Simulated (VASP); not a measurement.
# A vacancy on the O site in a supercell of HfO2

Wanted: what a vacancy on the O site costs in HfO2 and how the lattice relaxes round it. The start is a cell from a database of measured crystal structures.

Program: VASP 6.6.1. Level of theory: PBEsol; plane waves and PAW (Hf, O), in the first sound run; inputs show where later runs differ. Results are calculated unless marked as measured.

## Step 1: The host crystal

It takes space group P2_1/c (No. 14, monoclinic). Conventional cell: a = 5.118 Å, b = 5.186 Å, c = 5.284 Å, α = 90.00°, β = 99.35°, γ = 90.00°. Nearest to Hf lie 7 O at 2.03 to 2.25 Å. Nearest to O lie 3 Hf at 2.03 to 2.12 Å. Nearest to O lie 4 Hf at 2.14 to 2.25 Å. Farther neighbours and most contacts between anions are not listed.

## Step 2: Relaxing the host crystal

The later steps need the crystal at this functional's own lattice; a raised cutoff keeps the stress reliable while the cell changes.

File INCAR:

```
SYSTEM = HfO2
PREC = Normal
ENCUT = 520
EDIFF = 1E-05
NELM = 120
ISMEAR = 0
SIGMA = 0.05
LREAL = Auto
ALGO = Fast
GGA = PS
NBANDS = 44
LASPH = .TRUE.
LORBIT = 11
LWAVE = .FALSE.
LCHARG = .FALSE.
KPAR = 2
NCORE = 4
IBRION = 2
NSW = 40
ISIF = 3
EDIFFG = -0.03
POTIM = 0.4
```

File POSCAR:

```
HfO2
1.0
    5.1180000000      0.0000000000      0.0000000000
    0.0000000000      5.1857000000      0.0000000000
   -0.8586630598      0.0000000000      5.2138671406
Hf O
4 8
Direct
    0.2755000000      0.4603000000      0.7080000000
    0.7245000000      0.9603000000      0.7920000000
    0.7245000000      0.5397000000      0.2920000000
    0.2755000000      0.0397000000      0.2080000000
    0.0742000000      0.1684000000      0.8467000000
    0.9258000000      0.6684000000      0.6533000000
    0.9258000000      0.8316000000      0.1533000000
    0.0742000000      0.3316000000      0.3467000000
    0.4487000000      0.7419000000      0.9801000000
    0.5513000000      0.2419000000      0.5199000000
    0.5513000000      0.2581000000      0.0199000000
    0.4487000000      0.7581000000      0.4801000000
```

File KPOINTS:

```
Automatic mesh
0
Gamma
3 3 3
0 0 0
```

The projector-augmented-wave data sets are Hf and O (PBE family, release 64).

Started as:

```bash
$ mpirun -np 8 vasp_std
```

The program printed:

```text
[banner, memory and clock lines left out]
running    8 mpi-ranks, on    1 nodes
 distrk:  each k-point on    4 cores,    2 groups
 distr:  one band on    4 cores,    1 groups

 POSCAR found type information on POSCAR HfO
 POSCAR found :  2 types and      12 ions
|                                                                             |
|               ----> ADVICE to this user running VASP <----                  |
|                                                                             |
|     You enforced a specific xc type in the INCAR file but a different       |
|     [... a line on the potential file left out ...]
|     I HOPE YOU KNOW WHAT YOU ARE DOING!                                     |
|                                                                             |

 LDA part: xc-table for (Slater+PW92), standard interpolation
 POSCAR, INCAR and KPOINTS ok, starting setup
 FFT: planning ... GRIDC
 FFT: planning ... GRID_SOFT
 FFT: planning ... GRID
 WAVECAR not read
 entering main loop
       N       E                     dE             d eps       ncg     rms          rms(c)
DAV:   1     0.330827675262E+03    0.33083E+03   -0.32872E+04   880   0.135E+03
DAV:   2    -0.121564123437E+03   -0.45239E+03   -0.43409E+03  1160   0.291E+02
DAV:   3    -0.147293443534E+03   -0.25729E+02   -0.25572E+02  1112   0.740E+01
DAV:   4    -0.147622012681E+03   -0.32857E+00   -0.32775E+00  1120   0.885E+00
DAV:   5    -0.147628524721E+03   -0.65120E-02   -0.65065E-02  1052   0.115E+00    0.510E+01
RMM:   6    -0.127687315349E+03    0.19941E+02   -0.84526E+01   880   0.358E+01    0.280E+01
RMM:   7    -0.127665654564E+03    0.21661E-01   -0.10037E+01   890   0.106E+01    0.113E+01
RMM:   8    -0.127502214804E+03    0.16344E+00   -0.18781E+00   886   0.560E+00    0.126E+00
RMM:   9    -0.127548141125E+03   -0.45926E-01   -0.56410E-01  1011   0.223E+00    0.984E-01
RMM:  10    -0.127545817242E+03    0.23239E-02   -0.32235E-02   881   0.679E-01    0.198E-01
RMM:  11    -0.127546595513E+03   -0.77827E-03   -0.93531E-03   900   0.337E-01    0.833E-02
RMM:  12    -0.127546734964E+03   -0.13945E-03   -0.27300E-03   925   0.169E-01    0.799E-02
RMM:  13    -0.127546724628E+03    0.10336E-04   -0.90639E-04   882   0.102E-01    0.777E-02
RMM:  14    -0.127546696668E+03    0.27960E-04   -0.13700E-04   811   0.466E-02    0.139E-02
RMM:  15    -0.127546697642E+03   -0.97424E-06   -0.34377E-05   666   0.177E-02
   1 F= -.12754670E+03 E0= -.12754670E+03  d E =-.127547E+03
 curvature:   0.00 expect dE= 0.000E+00 dE for cont linesearch  0.000E+00
 trial: gam= 0.00000 g(F)=  0.402E-01 g(S)=  0.136E+00 ort = 0.000E+00 (trialstep = 0.100E+01)
 search vector abs. value=  0.176E+00
 bond charge predicted
       N       E                     dE             d eps       ncg     rms          rms(c)
DAV:   1    -0.128111596947E+03   -0.56490E+00   -0.17468E+01  1040   0.235E+01    0.706E+00
RMM:   2    -0.127563303978E+03    0.54829E+00   -0.26224E+00   880   0.711E+00    0.259E+00
RMM:   3    -0.127572634602E+03   -0.93306E-02   -0.23106E-01   885   0.218E+00    0.159E+00
RMM:   4    -0.127568297243E+03    0.43374E-02   -0.32969E-02   880   0.927E-01    0.383E-01
RMM:   5    -0.127566095884E+03    0.22014E-02   -0.13299E-02   881   0.464E-01    0.683E-02
RMM:   6    -0.127566370927E+03   -0.27504E-03   -0.27897E-03   984   0.191E-01    0.848E-02
RMM:   7    -0.127566290532E+03    0.80395E-04   -0.68363E-04   880   0.111E-01    0.237E-02
RMM:   8    -0.127566284360E+03    0.61724E-05   -0.65480E-05   776   0.317E-02
   2 F= -.12756628E+03 E0= -.12756628E+03  d E =-.195867E-01
[... from here on, the cycles between the ionic steps are left out ...]
   3 F= -.12759725E+03 E0= -.12759725E+03  d E =-.505501E-01
   4 F= -.12760695E+03 E0= -.12760695E+03  d E =-.970636E-02
   5 F= -.12760705E+03 E0= -.12760705E+03  d E =-.980401E-02
   6 F= -.12761190E+03 E0= -.12761190E+03  d E =-.484962E-02
   7 F= -.12761213E+03 E0= -.12761213E+03  d E =-.508210E-02
   8 F= -.12761445E+03 E0= -.12761445E+03  d E =-.231141E-02
   9 F= -.12761448E+03 E0= -.12761448E+03  d E =-.234554E-02
  10 F= -.12761455E+03 E0= -.12761455E+03  d E =-.241776E-02
  11 F= -.12761482E+03 E0= -.12761482E+03  d E =-.268628E-03
  12 F= -.12761494E+03 E0= -.12761494E+03  d E =-.390367E-03
 curvature:  -0.53 expect dE=-0.396E-03 dE for cont linesearch -0.417E-05
 trial: gam= 0.66920 g(F)=  0.439E-03 g(S)=  0.315E-03 ort =-0.123E-03 (trialstep = 0.969E+00)
 search vector abs. value=  0.144E-02
 bond charge predicted
       N       E                     dE             d eps       ncg     rms          rms(c)
DAV:   1    -0.127615118367E+03   -0.16846E-03   -0.18161E-01   880   0.227E+00    0.143E-01
RMM:   2    -0.127615273958E+03   -0.15559E-03   -0.34374E-03   880   0.298E-01    0.674E-02
RMM:   3    -0.127615224970E+03    0.48988E-04   -0.31686E-04   890   0.884E-02    0.269E-02
RMM:   4    -0.127615221404E+03    0.35661E-05   -0.93737E-05   890   0.391E-02
  13 F= -.12761522E+03 E0= -.12761522E+03  d E =-.279393E-03
 trial-energy change:   -0.000279  1 .order   -0.000300   -0.000651    0.000052
 step:   0.8982(harm=  0.8982)  dis= 0.00182  next Energy=  -127.615244 (dE=-0.302E-03)
 reached required accuracy - stopping structural energy minimisation
```

It took 41 s on 8 MPI ranks of AMD EPYC 7R13 (Zen 3), shared host; peak memory 1.1 GiB; 4.3 min of CPU time.

The logs omit lines about the potential files and the build; timing stands in the text.

Parts of OUTCAR (step 2):

```text
ion  position               nearest neighbor table
   1  0.276  0.460  0.708-   5 2.03   6 2.07   8 2.12   9 2.14  10 2.17  12 2.23  11 2.25   3 3.31
                             4 3.43   4 3.43   2 3.45   2 3.45   3 3.45   3 3.56
   2  0.724  0.960  0.792-   6 2.03   5 2.07   7 2.12  10 2.14   9 2.17  11 2.23  12 2.25   4 3.31
                             3 3.43   3 3.43   1 3.45   1 3.45   4 3.45   4 3.56
   3  0.724  0.540  0.292-   7 2.03   8 2.07   6 2.12  11 2.14  12 2.17  10 2.23   9 2.25   1 3.31
                             2 3.43   2 3.43   4 3.45   4 3.45   1 3.45   1 3.56
   4  0.276  0.040  0.208-   8 2.03   7 2.07   5 2.12  12 2.14  11 2.17   9 2.23  10 2.25   2 3.31
                             1 3.43   1 3.43   3 3.45   3 3.45   2 3.45   2 3.56
   5  0.074  0.168  0.847-   1 2.03   2 2.07   4 2.12
   6  0.926  0.668  0.653-   2 2.03   1 2.07   3 2.12
   7  0.926  0.832  0.153-   3 2.03   4 2.07   2 2.12
   8  0.074  0.332  0.347-   4 2.03   3 2.07   1 2.12
   9  0.449  0.742  0.980-   1 2.14   2 2.17   4 2.23   3 2.25
  10  0.551  0.242  0.520-   2 2.14   1 2.17   3 2.23   4 2.25
  11  0.551  0.258  0.020-   3 2.14   4 2.17   2 2.23   1 2.25
  12  0.449  0.758  0.480-   4 2.14   3 2.17   1 2.23   2 2.25

  LATTYP: Found a simple monoclinic cell.
 ALAT       =     5.1180000000
 B/A-ratio  =     1.0132278234
 C/A-ratio  =     1.0324540836
 COS(beta)  =    -0.1624993963

 Subroutine GETGRP returns: Found  4 space group operations
 (whereof  2 operations were pure point group operations)

The static configuration has the point symmetry S_2 .
 The point group associated with its full space group is C_2h.

 Found     10 irreducible k-points:

   k-points           NKPTS =     10   k-points in BZ     NKDIM =     10   number of bands    NBANDS=     44

   dimension x,y,z NGX =    30 NGY =   30 NGZ =   30
   dimension x,y,z NGXF=    60 NGYF=   60 NGZF=   60

   ENCUT  =  520.0 eV  38.22 Ry    6.18 a.u.   9.52  9.64  9.82*2*pi/ulx,y,z

   NELECT =      64.0000    total number of electrons

 k-points in reciprocal lattice and weights: Automatic mesh
   0.00000000  0.00000000  0.00000000       0.037
   0.33333333  0.00000000  0.00000000       0.074
   0.00000000  0.33333333  0.00000000       0.074
   0.33333333  0.33333333  0.00000000       0.148
   0.00000000  0.00000000  0.33333333       0.074
   0.33333333  0.00000000  0.33333333       0.074
  -0.33333333  0.00000000  0.33333333       0.074
   0.00000000  0.33333333  0.33333333       0.148
   0.33333333  0.33333333  0.33333333       0.148
  -0.33333333  0.33333333  0.33333333       0.148

 average (electrostatic) potential at core
       1 -35.9877       2 -35.9877       3 -35.9877       4 -35.9877       5 -69.8821
       6 -69.8821       7 -69.8821       8 -69.8821       9 -70.3527      10 -70.3527
      11 -70.3527      12 -70.3527

 E-fermi :   3.6429

 k-point     1 :       0.0000    0.0000    0.0000
  band No.  band energies     occupation
    ...
     28       2.2981      2.00000
     29       2.7519      2.00000
     30       2.7664      2.00000
     31       3.1401      2.00000
     32       3.3850      2.00000
     33       7.8020      0.00000
     34       8.3659      0.00000
     35       8.4732      0.00000
     36       8.8024      0.00000
     37       9.0245      0.00000
    ...

 k-point     2 :       0.3333    0.0000    0.0000
  band No.  band energies     occupation
    ...
     28       2.3768      2.00000
     29       2.5750      2.00000
     30       2.7550      2.00000
     31       2.8479      2.00000
     32       3.3138      2.00000
     33       7.4327      0.00000
     34       8.2480      0.00000
     35       8.4777      0.00000
     36       8.5236      0.00000
     37       9.1380      0.00000
    ...

 k-point     3 :       0.0000    0.3333    0.0000
  band No.  band energies     occupation
    ...
     28       2.3200      2.00000
     29       2.4159      2.00000
     30       2.5171      2.00000
     31       2.9943      2.00000
     32       3.0013      2.00000
     33       8.2796      0.00000
     34       8.3117      0.00000
     35       8.5687      0.00000
     36       8.8253      0.00000
     37       9.0264      0.00000
    ...

  Total       -0.0475859     -0.0325493      0.1525202      0.0000000      0.0000000      0.0590983
  in kB       -0.5618048     -0.3842805      1.8006709      0.0000000      0.0000000      0.6977213
  external PRESSURE =       0.2848619 kB  Pullay stress =       0.0000000 kB

  energy-cutoff  :      520.00
  volume of cell :      135.71
      direct lattice vectors                 reciprocal lattice vectors
     5.088860568  0.000000000 -0.024177663     0.196666193  0.000000000  0.033371147
     0.000000000  5.155093111  0.000000000     0.000000000  0.193982917  0.000000000
    -0.878492569  0.000000000  5.177220583     0.000918433  0.000000000  0.193309677

 POSITION                                       TOTAL-FORCE (eV/Angst)
 -----------------------------------------------------------------------------------
      0.79086      2.35376      3.65444        -0.006679     -0.001452      0.002861
      2.98026      4.93130      4.08721         0.006679     -0.001452     -0.002861
      3.41951      2.80134      1.49860         0.006679      0.001452     -0.002861
      1.23010      0.22379      1.06583        -0.006679      0.001452      0.002861
     -0.38944      0.85673      4.36556         0.014603     -0.003812     -0.023912
      4.16056      3.43428      3.37610        -0.014603     -0.003812      0.023912
      4.59981      4.29836      0.78749        -0.014603      0.003812      0.023912
      0.04980      1.72082      1.77695         0.014603      0.003812     -0.023912
      1.41445      3.82565      5.06945         0.000893      0.012215      0.012842
      2.35667      1.24810      2.67220        -0.000893      0.012215     -0.012842
      2.79592      1.32944      0.08359        -0.000893     -0.012215     -0.012842
      1.85370      3.90699      2.48084         0.000893     -0.012215      0.012842
 -----------------------------------------------------------------------------------
    total drift:                                0.000000     -0.000000      0.000000

  FREE ENERGIE OF THE ION-ELECTRON SYSTEM (eV)
  ---------------------------------------------------
  free  energy   TOTEN  =      -127.6152214042 eV

  energy  without entropy=     -127.6152214042  energy(sigma->0) =     -127.61522140

 reached required accuracy - stopping structural energy minimisation

 total charge
# of ion       s       p       d       tot
------------------------------------------
    1        0.502   0.829   2.210   3.541
    2        0.502   0.829   2.210   3.541
    3        0.502   0.829   2.210   3.541
    4        0.502   0.829   2.210   3.541
    5        1.556   3.531   0.000   5.088
    6        1.556   3.531   0.000   5.088
    7        1.556   3.531   0.000   5.088
    8        1.556   3.531   0.000   5.088
    9        1.553   3.529   0.000   5.081
   10        1.553   3.529   0.000   5.081
   11        1.553   3.529   0.000   5.081
   12        1.553   3.529   0.000   5.081
--------------------------------------------------
tot         14.444  31.557   8.841  54.842

[... 3 further parts left out ...]
```

The gap is read on the k-mesh alone, so it is an upper bound where the band edges lie off the mesh. The PAW data sets were made with PBE, which is usual practice but a small mismatch for other functionals. The data set Hf keeps the semicore shell frozen, which is cheaper and a little less accurate. The run keeps the 4 symmetry operations of its start, so it cannot find a distortion of lower symmetry.

The steps of the relaxation:

| step | energy less that of the first step (eV) | largest force (eV/Å) | pressure (GPa) | volume (Å³) |
| --- | --- | --- | --- | --- |
| 1 | 0.0000 | 0.4350 | -4.32 | 138.38 |
| 2 | -0.0196 | 0.2013 | 4.91 | 133.45 |
| 3 | -0.0505 | 0.2694 | 0.71 | 135.58 |
| 4 | -0.0603 | 0.1594 | -0.07 | 135.83 |
| 5 | -0.0604 | 0.1884 | -0.24 | 135.87 |
| 6 | -0.0652 | 0.0925 | 0.09 | 135.74 |
| 7 | -0.0654 | 0.0960 | 0.16 | 135.71 |
| 8 | -0.0677 | 0.0334 | -0.15 | 135.84 |
| 9 | -0.0678 | 0.0525 | -0.31 | 135.91 |
| 10 | -0.0679 | 0.0364 | -0.31 | 135.88 |
| 11 | -0.0681 | 0.0323 | 0.36 | 135.56 |
| 12 | -0.0682 | 0.0389 | 0.21 | 135.68 |
| 13 | -0.0685 | 0.0283 | 0.03 | 135.71 |

| cell as run | before | after | change |
| --- | --- | --- | --- |
| a (Å) | 5.118 | 5.089 | -0.6 % |
| b (Å) | 5.186 | 5.155 | -0.6 % |
| c (Å) | 5.284 | 5.251 | -0.6 % |
| β (°) | 99.35 | 99.90 | +0.6 % |
| volume (Å³/atom) | 11.53 | 11.31 | -1.9 % |

The atoms that moved most (Å, as changes of fractional coordinates times the final cell):

| atom | dx | dy | dz | length |
| --- | --- | --- | --- | --- |
| O6 | 0.023 | -0.011 | 0.016 | 0.031 |
| O7 | 0.023 | 0.011 | 0.016 | 0.031 |
| O5 | -0.023 | -0.011 | -0.016 | 0.031 |
| O8 | -0.023 | 0.011 | -0.016 | 0.031 |
| Hf3 | -0.011 | 0.019 | 0.004 | 0.022 |
| Hf2 | -0.011 | -0.019 | 0.004 | 0.022 |
| Hf1 | 0.011 | -0.019 | -0.004 | 0.022 |
| Hf4 | 0.011 | 0.019 | -0.004 | 0.022 |

Final coordinates:

```xyz
12
Lattice="5.0889 0.0000 -0.0242 0.0000 5.1551 0.0000 -0.8785 0.0000 5.1772" Properties=species:S:1:pos:R:3 pbc="T T T"
Hf    0.7909    2.3538    3.6544
Hf    2.9803    4.9313    4.0872
Hf    3.4195    2.8013    1.4986
Hf    1.2301    0.2238    1.0658
O    -0.3894    0.8567    4.3656
O     4.1606    3.4343    3.3761
O     4.5998    4.2984    0.7875
O     0.0498    1.7208    1.7769
O     1.4144    3.8257    5.0695
O     2.3567    1.2481    2.6722
O     2.7959    1.3294    0.0836
O     1.8537    3.9070    2.4808
```

A gap read on the k-mesh alone can miss the band edges.

Numbers from this step:

```
electronic cycles              : 77
electrons                      : 64
free energy (TOTEN)            : -127.6152 eV
Fermi energy                   : 3.643 eV
metallic                       : no
gap on the k-mesh              : 4.048 eV
least direct gap on the k-mesh : 4.119 eV
```

The run ended after 13 ionic steps, 0.069 eV below its first step, once forces and stress met EDIFFG = -0.03.

(Continued in part 2 of 9.)

[Lines on the potential files, build, host, timing and source positions are cut from VASP's logs without a mark.]

[Logs are printed without paths, hosts, clocks, repeated set-up lines and the standing remarks that a program may print on its own settings, such as how far it seeks lower states.]

[Hosts, paths, dates, database ids (printed as entryN), source tags and the programs' standing remarks are cut or masked in the printed files.]

[Runs that stopped without an error message from VASP are left out.]

[In band tables of VASP the shares of atoms and orbitals are scaled to a sum of 1 inside the atoms' spheres.]
